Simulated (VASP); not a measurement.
# Mg (Magnesium): structure and properties in VASP, part 3 of 5

Aim: relax Mg (Magnesium) with PBE + D3(BJ), compute its properties on that cell and hold them against experiment. The start is a cell from a database of measured crystal structures.

VASP 6.6.1; PBE with D3(BJ); plane waves and PAW (Mg).

So far. Step 5 (Bands along the symmetry lines (PBE + D3(BJ))): Of the bands kept, 4 cross the Fermi level on this path.

### 6. Total and projected DOS (PBE + D3(BJ))

A density of states needs more k-points than a total energy; ISMEAR = -5 takes tetrahedra, and LORBIT projects the states on the PAW spheres. The mesh is finer than in the run before.

Contents of INCAR:

```
SYSTEM = Mg
PREC = Accurate
ENCUT = 400
EDIFF = 1E-06
NELM = 100
ISMEAR = -5
SIGMA = 0.2
LREAL = .FALSE.
ALGO = Normal
GGA = PE
IVDW = 12
NBANDS = 14
LORBIT = 11
LWAVE = .FALSE.
LCHARG = .FALSE.
KPAR = 2
NEDOS = 2001
```

Contents of POSCAR:

```
Mg
1.0
    3.1073943345      0.0000000000      0.0000000000
   -1.5536971672      2.6910824333      0.0000000000
    0.0000000000      0.0000000000      5.1960078303
Mg
2
Direct
    0.3333333333      0.6666666667      0.2500000000
    0.6666666667      0.3333333333      0.7500000000
```

Contents of KPOINTS:

```
Automatic mesh
0
Gamma
15 15 8
0 0 0
```

The projector-augmented-wave data sets are Mg (PBE family, release 64).

Launch:

```console
> mpirun -np 2 vasp_std
```

Output:

```text
[... set-up lines as in an earlier step ...]
 entering main loop
       N       E                     dE             d eps       ncg     rms          rms(c)
DAV:   1     0.929881266772E+00    0.92988E+00   -0.11086E+03  3788   0.167E+02
DAV:   2    -0.294565649495E+01   -0.38755E+01   -0.37962E+01  4874   0.289E+01
DAV:   3    -0.300490339141E+01   -0.59247E-01   -0.58973E-01  4900   0.247E+00
DAV:   4    -0.300506714237E+01   -0.16375E-03   -0.16360E-03  4466   0.149E-01
DAV:   5    -0.300506842706E+01   -0.12847E-05   -0.12815E-05  4942   0.132E-02    0.967E-01
DAV:   6    -0.299854238382E+01    0.65260E-02   -0.47508E-04  4284   0.105E-01    0.618E-01
DAV:   7    -0.299111832453E+01    0.74241E-02   -0.17708E-03  4128   0.182E-01    0.333E-02
DAV:   8    -0.299113710373E+01   -0.18779E-04   -0.17651E-05  5180   0.156E-02    0.748E-03
DAV:   9    -0.299114205632E+01   -0.49526E-05   -0.11534E-06  4410   0.349E-03    0.599E-04
DAV:  10    -0.299114194090E+01    0.11542E-06   -0.90964E-09  2592   0.332E-04
   1 F= -.35902799E+01 E0= -.35902799E+01  d E =0.000000E+00
 -----------------------------------------------------------------------------
|                                                                             |
|           W    W    AA    RRRRR   N    N  II  N    N   GGGG   !!!           |
|           W    W   A  A   R    R  NN   N  II  NN   N  G    G  !!!           |
|           W    W  A    A  R    R  N N  N  II  N N  N  G       !!!           |
|           W WW W  AAAAAA  RRRRR   N  N N  II  N  N N  G  GGG   !            |
|           WW  WW  A    A  R   R   N   NN  II  N   NN  G    G                |
|           W    W  A    A  R    R  N    N  II  N    N   GGGG   !!!           |
|                                                                             |
|     Tetrahedron method does not include variations of the Fermi             |
|     occupations, so forces and stress will be inaccurate. We suggest        |
|     using a different smearing scheme ISMEAR = 1 or 2 for metals in         |
|     relaxations.                                                            |
|                                                                             |
 -----------------------------------------------------------------------------
```

Elapsed: 7.4 s, on 2 MPI ranks of Intel Xeon 6975P-C (Granite Rapids), shared host; peak memory 0.34 GiB; 14 s of CPU time.

From OUTCAR (step 6):

```text
   k-points           NKPTS =    135   k-points in BZ     NKDIM =    135   number of bands    NBANDS=     14

   NELECT =       4.0000    total number of electrons

 E-fermi :   2.9274

 k-point     1 :       0.0000    0.0000    0.0000
  band No.  band energies     occupation
      1      -4.2447      2.00000
      2       0.9987      2.00000
      3       1.4122      2.00000
      4      14.5121      0.00000
      5      14.5121      0.00000
      6      14.8126      0.00000
      7      14.8126      0.00000
      8      14.8313      0.00000
    ...

 Edisp (eV)   -0.59914

  Total       0.13700     0.13700    -0.46589     0.00000     0.00000     0.00000
  in kB       5.05168     5.05168   -17.17913     0.00000     0.00000     0.00000
  external pressure =       -2.36 kB  Pullay stress =        0.00 kB

 POSITION                                       TOTAL-FORCE (eV/Angst)
 -----------------------------------------------------------------------------------
     -0.00000      1.79405      1.29900        -0.000000     -0.000000      0.000000
      1.55370      0.89703      3.89701         0.000000      0.000000      0.000000
 -----------------------------------------------------------------------------------
    total drift:                                0.000000     -0.000000      0.000000

  FREE ENERGIE OF THE ION-ELECTRON SYSTEM (eV)
  ---------------------------------------------------
  free  energy   TOTEN  =        -3.5902799353 eV

  energy  without entropy=       -3.5902799353  energy(sigma->0) =       -3.59027994

[... 7 parts as in an earlier step ...]

[... 9 further parts left out ...]
```

With tetrahedra the forces and stress of a metal are not exact derivatives of the energy.

Numbers from this step:

* SCF cycles: 10
* irreducible k-points: 135
* free energy (TOTEN): -3.590 eV
* Fermi energy: 2.927 eV
* pressure: -0.2359 GPa
* DOS at the Fermi level: 0.6603 states/eV/cell

The density of states has structure finer than the step of the table below, so its rows give means over 1 eV, whole bins alone (the curve runs from -9.16 to 7.91 eV). Peaks (eV: height): total 0.9: 1.16, 2.7: 1.12, 3.7: 1.26, 7.5: 1.31; Mg p -1.2: 0.0979, 0.9: 0.103, 2.7: 0.104, 3.7: 0.13; Mg s 0.7: 0.0851, 2.5: 0.0773, 3.6: 0.0842, 6.6: 0.0887.

States under -9.2 eV and over 7.9 eV are left out. The density of states by energy, zero at the Fermi level; means over each step; values in states/eV/cell:

```csv
energy (eV),total,Mg p,Mg s,Mg d
-8,0,0,0,0
-7,0.0998,7.3e-4,0.0178,0
-6,0.316,0.00636,0.0520,0
-5,0.443,0.0157,0.0654,6.9e-4
-4,0.545,0.0275,0.0710,0.00159
-3,0.646,0.0429,0.0707,0.00324
-2,0.745,0.0645,0.0601,0.00524
-1,0.842,0.0851,0.0526,0.00888
0,0.702,0.0637,0.0524,0.0132
1,1.02,0.0898,0.0710,0.0272
2,0.917,0.0855,0.0576,0.0298
3,0.995,0.0945,0.0689,0.0362
4,1.10,0.111,0.0652,0.0488
5,1.06,0.105,0.0531,0.0588
6,1.11,0.103,0.0740,0.0673
7,1.22,0.125,0.0859,0.0762
```

The finer mesh and the other smearing move the Fermi level by -0.05 eV from the 10×10×5 run, one measure of the sampling error in the zero of the bands above.

### 7. Volume scan with PBE + D3(BJ)

An equation of state needs energies on both sides of the minimum, all on one mesh and cutoff.

Contents of INCAR:

```
SYSTEM = Mg
PREC = Accurate
ENCUT = 400
EDIFF = 1E-06
NELM = 100
ISMEAR = 1
SIGMA = 0.2
LREAL = .FALSE.
ALGO = Normal
GGA = PE
IVDW = 12
NBANDS = 8
LORBIT = 11
LWAVE = .FALSE.
LCHARG = .FALSE.
KPAR = 2
ISIF = 2
```

Contents of POSCAR:

```
Mg
1.0
    3.0439603244      0.0000000000      0.0000000000
   -1.5219801621      2.6361469691      0.0000000000
    0.0000000000      0.0000000000      5.0899370913
Mg
2
Direct
    0.3333333333      0.6666666667      0.2500000000
    0.6666666667      0.3333333333      0.7500000000
```

Contents of KPOINTS:

```
Automatic mesh
0
Gamma
10 10 5
0 0 0
```

Launch:

```console
> mpirun -np 2 vasp_std
```

Output:

```text
[... set-up lines as in an earlier step ...]
 entering main loop
       N       E                     dE             d eps       ncg     rms          rms(c)
DAV:   1    -0.111175214722E+01   -0.11118E+01   -0.11096E+03   672   0.287E+02
DAV:   2    -0.293889622495E+01   -0.18271E+01   -0.17974E+01   928   0.190E+01
DAV:   3    -0.294722190532E+01   -0.83257E-02   -0.83232E-02   880   0.166E+00
DAV:   4    -0.294724894485E+01   -0.27040E-04   -0.27040E-04   968   0.800E-02
DAV:   5    -0.294724906188E+01   -0.11703E-06   -0.11644E-06   888   0.367E-03    0.938E-01
DAV:   6    -0.293990093594E+01    0.73481E-02   -0.37224E-04   848   0.159E-01    0.599E-01
DAV:   7    -0.293229962900E+01    0.76013E-02   -0.13290E-03   704   0.269E-01    0.312E-02
DAV:   8    -0.293229930816E+01    0.32084E-06   -0.14244E-05  1096   0.234E-02    0.673E-03
DAV:   9    -0.293229838509E+01    0.92307E-06   -0.10542E-06   744   0.554E-03
   1 F= -.35700082E+01 E0= -.35699656E+01  d E =-.127663E-03
```

Wall time 2 s (2 MPI ranks); peak memory 0.27 GiB; 3.1 s of CPU time.

Parts of OUTCAR (step 7):

```text
   ENCUT  =  400.0 eV  29.40 Ry    5.42 a.u.   4.96  4.96  8.30*2*pi/ulx,y,z

   NELECT =       4.0000    total number of electrons

 E-fermi :   3.3363

 k-point     1 :       0.0000    0.0000    0.0000
  band No.  band energies     occupation
      1      -4.1764      2.00000
      2       1.2297      2.00000
      3       1.7590      2.00000
      4      15.2424      0.00000
      5      15.2424      0.00000
      6      15.5418      0.00000
      7      15.6734      0.00000
      8      15.6734      0.00000

 Edisp (eV)   -0.63771

  Total       0.73999     0.73999     0.66390     0.00000     0.00000     0.00000
  in kB      29.02773    29.02773    26.04325     0.00000     0.00000     0.00000
  external pressure =       28.03 kB  Pullay stress =        0.00 kB

 POSITION                                       TOTAL-FORCE (eV/Angst)
 -----------------------------------------------------------------------------------
     -0.00000      1.75743      1.27248        -0.000000      0.000000      0.000000
      1.52198      0.87872      3.81745         0.000000      0.000000      0.000000
 -----------------------------------------------------------------------------------
    total drift:                               -0.000000      0.000000     -0.000000

  FREE ENERGIE OF THE ION-ELECTRON SYSTEM (eV)
  ---------------------------------------------------
  free  energy   TOTEN  =        -3.5700081788 eV

  energy  without entropy=       -3.5698805154  energy(sigma->0) =       -3.56996562

[... 5 parts as in an earlier step ...]

[... 11 further parts left out ...]
```

The scan keeps the cell's shape and the fractional positions fixed.

Numbers from this step:

```
SCF cycles           : 9
bands                : 8
irreducible k-points : 42
free energy (TOTEN)  : -3.570 eV
Fermi energy         : 3.336 eV
pressure             : 2.803 GPa
```

The pressure here is 2.80 GPa.

### 8. Volume scan with PBE + D3(BJ) (run 2)

INCAR is that of step 7.

Contents of POSCAR:

```
Mg
1.0
    3.0653973710      0.0000000000      0.0000000000
   -1.5326986854      2.6547119960      0.0000000000
    0.0000000000      0.0000000000      5.1257828998
Mg
2
Direct
    0.3333333333      0.6666666667      0.2500000000
    0.6666666667      0.3333333333      0.7500000000
```

KPOINTS is that of step 7.

Launch:

```console
> mpirun -np 2 vasp_std
```

Output:

```text
[... set-up lines as in an earlier step ...]
 entering main loop
       N       E                     dE             d eps       ncg     rms          rms(c)
DAV:   1    -0.939557171633E+00   -0.93956E+00   -0.11094E+03   680   0.289E+02
DAV:   2    -0.296140804797E+01   -0.20219E+01   -0.19725E+01   936   0.200E+01
DAV:   3    -0.297253174451E+01   -0.11124E-01   -0.11105E-01   896   0.192E+00
DAV:   4    -0.297255384728E+01   -0.22103E-04   -0.22103E-04   984   0.739E-02
DAV:   5    -0.297255390083E+01   -0.53545E-07   -0.53734E-07   856   0.266E-03    0.940E-01
DAV:   6    -0.296556290813E+01    0.69910E-02   -0.40826E-04   808   0.166E-01    0.601E-01
DAV:   7    -0.295808284598E+01    0.74801E-02   -0.14910E-03   720   0.283E-01    0.316E-02
DAV:   8    -0.295808571321E+01   -0.28672E-05   -0.13923E-05  1048   0.232E-02    0.683E-03
DAV:   9    -0.295808475092E+01    0.96229E-06   -0.10591E-06   704   0.552E-03
   1 F= -.35823611E+01 E0= -.35822041E+01  d E =-.470855E-03
```

Wall time 2.2 s (2 MPI ranks); peak memory 0.26 GiB; 3.2 s of CPU time.

Parts of OUTCAR (step 8):

```text
   ENCUT  =  400.0 eV  29.40 Ry    5.42 a.u.   5.00  5.00  8.36*2*pi/ulx,y,z

   NELECT =       4.0000    total number of electrons

 E-fermi :   3.2134

 k-point     1 :       0.0000    0.0000    0.0000
  band No.  band energies     occupation
      1      -4.2006      2.00000
      2       1.1488      2.00000
      3       1.6396      2.00000
      4      14.9914      0.00000
      5      14.9914      0.00000
      6      15.2969      0.00000
      7      15.3771      0.00000
      8      15.3771      0.00000

 Edisp (eV)   -0.62428

  Total       0.47690     0.47690     0.42853     0.00000     0.00000     0.00000
  in kB      18.31785    18.31785    16.45977     0.00000     0.00000     0.00000
  external pressure =       17.70 kB  Pullay stress =        0.00 kB

 POSITION                                       TOTAL-FORCE (eV/Angst)
 -----------------------------------------------------------------------------------
     -0.00000      1.76981      1.28145        -0.000000     -0.000000      0.000000
      1.53270      0.88490      3.84434         0.000000      0.000000      0.000000
 -----------------------------------------------------------------------------------
    total drift:                               -0.000000      0.000000     -0.000000

  FREE ENERGIE OF THE ION-ELECTRON SYSTEM (eV)
  ---------------------------------------------------
  free  energy   TOTEN  =        -3.5823611005 eV

  energy  without entropy=       -3.5818902452  energy(sigma->0) =       -3.58220415

[... 4 parts as in an earlier step ...]

[... 12 further parts left out ...]
```

Numbers from this step:

| Property | Result |
| --- | --- |
| free energy (TOTEN) | -3.582 eV |
| energy at zero smearing | -3.582 eV |
| Fermi energy | 3.213 eV |
| pressure | 1.770 GPa |

The pressure falls from 2.80 to 1.77 GPa.

The run ends at a pressure of 1.77 GPa.

### 9. Volume scan with PBE + D3(BJ) (run 3)

INCAR is that of step 8.

Contents of POSCAR:

```
Mg
1.0
    3.0865387106      0.0000000000      0.0000000000
   -1.5432693552      2.6730209332      0.0000000000
    0.0000000000      0.0000000000      5.1611342438
Mg
2
Direct
    0.3333333333      0.6666666667      0.2500000000
    0.6666666667      0.3333333333      0.7500000000
```

KPOINTS is that of step 8.

Launch:

```console
> mpirun -np 2 vasp_std
```

Output:

```text
[... set-up lines as in an earlier step ...]
 entering main loop
       N       E                     dE             d eps       ncg     rms          rms(c)
DAV:   1    -0.112561697498E+01   -0.11256E+01   -0.11023E+03   672   0.283E+02
DAV:   2    -0.298200095569E+01   -0.18564E+01   -0.17715E+01   936   0.187E+01
DAV:   3    -0.299200834109E+01   -0.10007E-01   -0.99777E-02   880   0.179E+00
DAV:   4    -0.299203134169E+01   -0.23001E-04   -0.23001E-04   960   0.770E-02
DAV:   5    -0.299203137956E+01   -0.37877E-07   -0.37748E-07   896   0.254E-03    0.942E-01
DAV:   6    -0.298533662749E+01    0.66948E-02   -0.44857E-04   800   0.173E-01    0.602E-01
DAV:   7    -0.297794527512E+01    0.73914E-02   -0.16609E-03   712   0.297E-01    0.320E-02
DAV:   8    -0.297795112334E+01   -0.58482E-05   -0.14121E-05  1088   0.234E-02    0.694E-03
DAV:   9    -0.297795024013E+01    0.88321E-06   -0.10650E-06   736   0.550E-03
   1 F= -.35893827E+01 E0= -.35891045E+01  d E =-.834619E-03
```

Wall time 2 s (2 MPI ranks); peak memory 0.26 GiB; 3.1 s of CPU time.

OUTCAR, selected parts (step 9):

```text
 Edisp (eV)   -0.61143

  Total       0.22979     0.22979     0.20629     0.00000     0.00000     0.00000
  in kB       8.64613     8.64613     7.76177     0.00000     0.00000     0.00000
  external pressure =        8.35 kB  Pullay stress =        0.00 kB

 POSITION                                       TOTAL-FORCE (eV/Angst)
 -----------------------------------------------------------------------------------
     -0.00000      1.78201      1.29028         0.000000     -0.000000      0.000000
      1.54327      0.89101      3.87085        -0.000000      0.000000      0.000000
 -----------------------------------------------------------------------------------
    total drift:                               -0.000000      0.000000     -0.000000

  FREE ENERGIE OF THE ION-ELECTRON SYSTEM (eV)
  ---------------------------------------------------
  free  energy   TOTEN  =        -3.5893826776 eV

  energy  without entropy=       -3.5885480584  energy(sigma->0) =       -3.58910447

[... 1 part as in an earlier step ...]

[... 2 further parts left out ...]
[key lines of the parts left out:]
E-fermi :   3.0954
```

The pressure falls from 1.77 to 0.84 GPa.

The run ends at a pressure of 0.84 GPa.

### 10. Volume scan with PBE + D3(BJ) (run 4)

INCAR is that of step 9.

Contents of POSCAR:

```
Mg
1.0
    3.1073943345      0.0000000000      0.0000000000
   -1.5536971672      2.6910824333      0.0000000000
    0.0000000000      0.0000000000      5.1960078303
Mg
2
Direct
    0.3333333333      0.6666666667      0.2500000000
    0.6666666667      0.3333333333      0.7500000000
```

KPOINTS is that of step 9.

Launch:

```console
> mpirun -np 2 vasp_std
```

Output:

```text
[... set-up lines as in an earlier step ...]
 entering main loop
       N       E                     dE             d eps       ncg     rms          rms(c)
[... 9 cycles as in an earlier step ...]
   1 F= -.35915808E+01 E0= -.35911779E+01  d E =-.120874E-02
```

Elapsed: 2.2 s, on 2 MPI ranks; peak memory 0.27 GiB; 3.3 s of CPU time.

Parts of OUTCAR (step 10):

```text
 Edisp (eV)   -0.59914

[... 6 parts as in an earlier step ...]

[... 1 further part left out ...]
[key lines of the parts left out:]
E-fermi :   2.9820
```

The pressure falls from 0.84 to -0.01 GPa.

The run ends at a pressure of -0.01 GPa.

### 11. Volume scan with PBE + D3(BJ) (run 5)

INCAR is that of step 10.

Contents of POSCAR:

```
Mg
1.0
    3.1279737047      0.0000000000      0.0000000000
   -1.5639868523      2.7089046907      0.0000000000
    0.0000000000      0.0000000000      5.2304194810
Mg
2
Direct
    0.3333333333      0.6666666667      0.2500000000
    0.6666666667      0.3333333333      0.7500000000
```

KPOINTS is that of step 10.

Launch:

```console
> mpirun -np 2 vasp_std
```

Output:

```text
[... set-up lines as in an earlier step ...]
 entering main loop
       N       E                     dE             d eps       ncg     rms          rms(c)
DAV:   1    -0.116842009292E+01   -0.11684E+01   -0.11854E+03   672   0.293E+02
DAV:   2    -0.300510076473E+01   -0.18367E+01   -0.17889E+01   920   0.188E+01
DAV:   3    -0.301556343456E+01   -0.10463E-01   -0.10460E-01   864   0.178E+00
DAV:   4    -0.301558718330E+01   -0.23749E-04   -0.23749E-04   992   0.733E-02
[...]
DAV:   8    -0.300205626009E+01   -0.98607E-05   -0.15016E-05  1008   0.241E-02    0.717E-03
DAV:   9    -0.300205523709E+01    0.10230E-05   -0.11183E-06   752   0.560E-03    0.610E-04
DAV:  10    -0.300205505184E+01    0.18525E-06   -0.43913E-09   480   0.446E-04
   1 F= -.35894148E+01 E0= -.35888868E+01  d E =-.158424E-02
```

Elapsed: 2.2 s, on 2 MPI ranks; peak memory 0.26 GiB; 3.4 s of CPU time.

Parts of OUTCAR (step 11):

```text
 Edisp (eV)   -0.58736

  Total      -0.22057    -0.22057    -0.20228    -0.00000     0.00000     0.00000
  in kB      -7.97367    -7.97367    -7.31255    -0.00000     0.00000     0.00000
  external pressure =       -7.75 kB  Pullay stress =        0.00 kB

 POSITION                                       TOTAL-FORCE (eV/Angst)
 -----------------------------------------------------------------------------------
     -0.00000      1.80594      1.30760         0.000000      0.000000      0.000000
      1.56399      0.90297      3.92281        -0.000000      0.000000      0.000000
 -----------------------------------------------------------------------------------
    total drift:                                0.000000     -0.000000      0.000000

  FREE ENERGIE OF THE ION-ELECTRON SYSTEM (eV)
  ---------------------------------------------------
  free  energy   TOTEN  =        -3.5894148487 eV

  energy  without entropy=       -3.5878306083  energy(sigma->0) =       -3.58888677

[... 1 part as in an earlier step ...]

[... 2 further parts left out ...]
[key lines of the parts left out:]
E-fermi :   2.8731
```

The pressure falls from -0.01 to -0.78 GPa.

The run ends at a pressure of -0.78 GPa.

(Part 3 of 5 ends here.)

[Lines on the potential files, build, host, timing and source positions are cut from VASP's logs without a mark.]

[Logs are printed without paths, hosts, clocks, repeated set-up lines and the standing remarks that a program may print on its own settings, such as how far it seeks lower states.]

[Hosts, paths, dates, database ids (printed as entryN), source tags and the programs' standing remarks are cut or masked in the printed files.]

[A measured line is paired with the nearest computed mode of its activity, which favours agreement.]

[In band tables of VASP the shares of atoms and orbitals are scaled to a sum of 1 inside the atoms' spheres.]
